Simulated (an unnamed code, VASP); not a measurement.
# Cross-check of SiO2 between VASP and the unnamed code, part 3 of 3

One calculation is typed for both programs; each brings its own data sets. How far apart do they land? Of the first pair: The cell is taken from a series of runs on this material, whose earlier steps may have relaxed, scaled, displaced or heated it; both programs get it as it stands.

VASP 6.6.1 and the unnamed code.

So far: VASP: relaxation of cell and atoms, PBEsol, pair 1; the unnamed code: relaxation of cell and atoms, PBEsol, pair 1; Comparison; the unnamed code: relaxation of cell and atoms, PBEsol, pair 2; VASP: relaxation of cell and atoms, PBEsol, pair 2; Side by side.

**8. The unnamed code: relaxation, PBEsol**

Level of this step: the unnamed code beside VASP: Kohn-Sham DFT, plane waves, PBEsol (unnamed code).

This run makes the geometry at which the two programs are then compared.

The structure compared here is the end of the unnamed-code relaxation.

Input file input.yaml:

```yaml
crystal:
  lattice:
    - [5.0294936364, 0.0, 0.0]
    - [0.0, 5.0294936364, 0.0]
    - [0.0, 0.0, 7.012006946]
  atoms:
    - { symbol: Si, position: [0.2978959395, 0.2978959395, 0.0] }
    - { symbol: Si, position: [0.2021040605, 0.7978959395, 0.25] }
    - { symbol: Si, position: [0.7021040605, 0.7021040605, 0.5] }
    - { symbol: Si, position: [0.7978959395, 0.2021040605, 0.75] }
    - { symbol: O, position: [0.2396495353, 0.1015710484, 0.1781628419] }
    - { symbol: O, position: [0.3984289516, 0.7396495353, 0.4281628419] }
    - { symbol: O, position: [0.7603504647, 0.8984289516, 0.6781628419] }
    - { symbol: O, position: [0.6015710484, 0.2603504647, 0.9281628419] }
    - { symbol: O, position: [0.7396495353, 0.3984289516, 0.5718371581] }
    - { symbol: O, position: [0.8984289516, 0.7603504647, 0.3218371581] }
    - { symbol: O, position: [0.2603504647, 0.6015710484, 0.0718371581] }
    - { symbol: O, position: [0.1015710484, 0.2396495353, 0.8218371581] }
kpoints:
  mp_grid: { grid: [6, 6, 4] }
scf:
  occupations: { method: fermi_dirac, width: 0.02 }
hamiltonian:
  xc: pbesol
  pseudopotentials: { kind: paw, paw: { folder: soft_1 }, xc_functional: pbe }
basis:
  ecutwfc: 600
output:
  forces: true
  stress: true
relax:
  f_tol: 0.005
  max_steps: 70
  cell: { stress_tol: 0.02, p_target: 4 }
```

Run with:

```
> dft run input.yaml --threads 4 --pin off --max-ram 10240MiB --backend cpu --events-out ev --progress --plain --runs-dir out
```

Numbers of over 12 decimals in the logs are rounded to 6 here.

The log of the run:

```text
[...]
Crystal: 12 atoms, lattice volume = 177.374 Å³
Basis set: ecut = 600 eV, 5897 PW (Γ), exchange–correlation on 90×90×120 points (8 copies of the dense FFT grid, shifted against one another)
Bands: 44, of which v1, the nominal top of the filled ones, is band 32 counted from 1 (31 counted from 0)
Symmetry: 8 space group operations
[...]
- { symbol: O, position: [0.226940, 0.158127, 0.205903] }
    - { symbol: O, position: [0.341873, 0.726940, 0.455903] }
    - { symbol: O, position: [0.773060, 0.841873, 0.705903] }
    - { symbol: O, position: [0.658127, 0.273060, 0.955903] }
    - { symbol: O, position: [0.726940, 0.341873, 0.544097] }
    - { symbol: O, position: [0.841873, 0.773060, 0.294097] }
    - { symbol: O, position: [0.273060, 0.658127, 0.044097] }
    - { symbol: O, position: [0.158127, 0.226940, 0.794097] }
[key lines of the parts left out:]
SCF converged after 5 iterations
Free energy (F): -6986.223295 eV
Fermi energy:    5.742624 eV
P = ⅓ Tr σ = 3.9923 GPa (39.923 kbar)
```

Together with a second run for the bands (not shown), it took 39 s on 4 threads of AMD EPYC 9B14 (Zen 4), shared host.

**9. VASP: single point, PBEsol**

The same cell, functional, mesh and smearing now go to VASP, with its own data sets.

Input file INCAR:

```
SYSTEM = SiO2
PREC = Accurate
ENCUT = 600
EDIFF = 1E-06
NELM = 120
ISMEAR = -1
SIGMA = 0.02
LREAL = .FALSE.
ALGO = Normal
GGA = PS
NBANDS = 44
LORBIT = 11
LWAVE = .FALSE.
LCHARG = .FALSE.
ISIF = 2
LASPH = .TRUE.
GGA_COMPAT = .FALSE.
EFERMI = MIDGAP
KPAR = 2
```

Input file POSCAR:

```
SiO2
1.0
    4.7488827680      0.0000000000      0.0000000000
    0.0000000000      4.7488827680      0.0000000000
    0.0000000000      0.0000000000      6.4449320823
Si O
4 8
Direct
    0.3269461774      0.3269461774      0.0000000000
    0.1730538226      0.8269461774      0.2500000000
    0.6730538226      0.6730538226      0.5000000000
    0.8269461774      0.1730538226      0.7500000000
    0.2269402422      0.1581270473      0.2059027943
    0.3418729527      0.7269402422      0.4559027943
    0.7730597578      0.8418729527      0.7059027943
    0.6581270473      0.2730597578      0.9559027943
    0.7269402422      0.3418729527      0.5440972057
    0.8418729527      0.7730597578      0.2940972057
    0.2730597578      0.6581270473      0.0440972057
    0.1581270473      0.2269402422      0.7940972057
```

Input file KPOINTS:

```
Automatic mesh
0
Gamma
6 6 4
0 0 0
```

The projector-augmented-wave data sets are Si and O (PBE family, release 64).

Run with:

```
> mpirun -np 2 vasp_std
```

The log of the run:

```text
[... set-up lines as in an earlier step ...]
 entering main loop
       N       E                     dE             d eps       ncg     rms          rms(c)
DAV:   1     0.398073221469E+03    0.39807E+03   -0.36586E+04  2640   0.152E+03
DAV:   2    -0.818682391082E+02   -0.47994E+03   -0.46471E+03  3332   0.325E+02
DAV:   3    -0.109163994610E+03   -0.27296E+02   -0.27157E+02  3284   0.809E+01
DAV:   4    -0.109492102702E+03   -0.32811E+00   -0.32755E+00  3288   0.977E+00
[...]
DAV:  12    -0.983379155996E+02   -0.56295E-05   -0.29020E-05  3188   0.272E-02    0.155E-02
DAV:  13    -0.983379162517E+02   -0.65207E-06   -0.17519E-05  3216   0.198E-02    0.432E-03
DAV:  14    -0.983379168192E+02   -0.56754E-06   -0.56234E-07  2224   0.399E-03
   1 F= -.98337917E+02 E0= -.98337917E+02  d E =0.000000E+00
```

Hardware: 2 MPI ranks of Intel Xeon 6975P-C (Granite Rapids), shared host.

From OUTCAR (step 9):

```text
  Total        3.9778921      3.9778921      3.9239282      0.0000000      0.0000000      0.0000000
  in kB       43.8492671     43.8492671     43.2544101      0.0000000      0.0000000      0.0000000
  external PRESSURE =      43.6509814 kB  Pullay stress =       0.0000000 kB

 POSITION                                       TOTAL-FORCE (eV/Angst)
 -----------------------------------------------------------------------------------
      1.55263      1.55263      0.00000         0.025546      0.025546      0.000000
      0.82181      3.92707      1.61123        -0.025546      0.025546      0.000000
      3.19625      3.19625      3.22247        -0.025546     -0.025546      0.000000
      3.92707      0.82181      4.83370         0.025546     -0.025546      0.000000
      1.07771      0.75093      1.32703        -0.004106      0.020223      0.021057
      1.62351      3.45215      2.93826        -0.020223     -0.004106      0.021057
      3.67117      3.99796      4.54950         0.004106     -0.020223      0.021057
      3.12537      1.29673      6.16073         0.020223      0.004106      0.021057
      3.45215      1.62351      3.50667        -0.004106     -0.020223     -0.021057
      3.99796      3.67117      1.89544        -0.020223      0.004106     -0.021057
      1.29673      3.12537      0.28420         0.004106      0.020223     -0.021057
      0.75093      1.07771      5.11790         0.020223     -0.004106     -0.021057
 -----------------------------------------------------------------------------------
    total drift:                               -0.000000      0.000000      0.000000

  FREE ENERGIE OF THE ION-ELECTRON SYSTEM (eV)
  ---------------------------------------------------
  free  energy   TOTEN  =       -98.3379168192 eV

  energy  without entropy=      -98.3379168192  energy(sigma->0) =      -98.33791682

[... 1 part as in an earlier step ...]

[... 2 further parts left out ...]
[key lines of the parts left out:]
E-fermi :   4.2718
```

The run ends at a pressure of 4.37 GPa, with forces up to 0.036 eV/Å.

**10. Differences**

What differs besides the data sets and the points named for the pairs above, as far as they apply: the unnamed code's pressure holds a Pulay correction, VASP's none. Total energies have different zeros and are not compared.

Compared:

```tsv
quantity	unnamed code	VASP	difference
pressure (GPa)	3.99	4.37	-0.37
gap on the k mesh (eV)	5.765	5.763	+0.001
```

The largest component of a force difference here is 24 meV/Å. A gap on the mesh is an upper bound, since the band edges may lie between its points.

**11. Outcome**

* difference in volume (relaxation of cell and atoms, PBEsol, pair 1): -0.14 %
* difference in volume (relaxation of cell and atoms, PBEsol, pair 2): 0.67 %
* r.m.s. force difference (single point, PBEsol): 18 meV/Å

In words: The r.m.s. force difference is 18 meV/Å (single point, PBEsol), beyond the 12 meV/Å picked in this series as the mark of a large difference. What causes the difference of the single point, PBEsol pair stays open here. 3 further pairs of this series are not shown here. Such differences can come from data sets, numerical settings and the points named under the comparisons, not from the functional's error against experiment.

[Lines on the potential files, build, host, timing and source positions are cut from VASP's logs without a mark.]

[Logs are printed without paths, hosts, clocks, repeated set-up lines and the standing remarks that a program may print on its own settings, such as how far it seeks lower states.]

[Hosts, paths, dates, database ids (printed as entryN), source tags and the programs' standing remarks are cut or masked in the printed files.]

[VASP runs that did not converge can be left out without a line of their own.]
